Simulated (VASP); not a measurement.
**CeAl: equation of state with PBE**

CeAl:

```xyz
2
Lattice="3.6734 0.0000 0.0000 0.0000 3.6734 0.0000 0.0000 0.0000 3.6734" Properties=species:S:1:pos:R:3 pbc="T T T"
Ce    1.8367    1.8367    1.8367
Al    0.0000    0.0000    0.0000
```

The cell comes from a database or a generator and needn't be the stable form of this composition.

| Item | Value |
| --- | --- |
| Program | VASP 6.6.1 |
| Task | equation of state |
| Functional | PBE |
| Potentials or basis | VASP PAW PBE potentials, release 64 (Ce, Al) |
| Cutoff | 520 eV |
| k mesh | 7 × 7 × 7 |
| Occupations | fermi-dirac, width 0.05 eV |
| Spin | collinear spin, ferromagnetic start |
| Starting moments | [1.0, 0.0] μB |
| Further INCAR settings | ALGO = Normal; EDIFF = 1e-07; NBANDS = 18 |

```json
{
  "Equilibrium volume": "24.97 Å³/atom",
  "Bulk modulus": "53 GPa",
  "Pressure derivative of the bulk modulus": "3.7"
}
```

Energy against volume, from the lowest point:
| volume (Å³/atom) | energy (meV/atom) |
| --- | --- |
| 23.296 | 20.30 |
| 23.792 | 9.60 |
| 24.288 | 2.94 |
| 24.783 | 0.00 |
| 25.279 | 0.41 |
| 25.775 | 3.89 |
| 26.270 | 10.19 |

All runs of the series together: 10 min on 1 thread of AMD EPYC 7R43 64-Core Processor (Zen 3), on a shared host.

Caveat: the magnetic or orbital state may not be the lowest; without U or exact exchange the f levels are misplaced, which can shift volumes. The state reached can hang on the start; a lower one may exist.
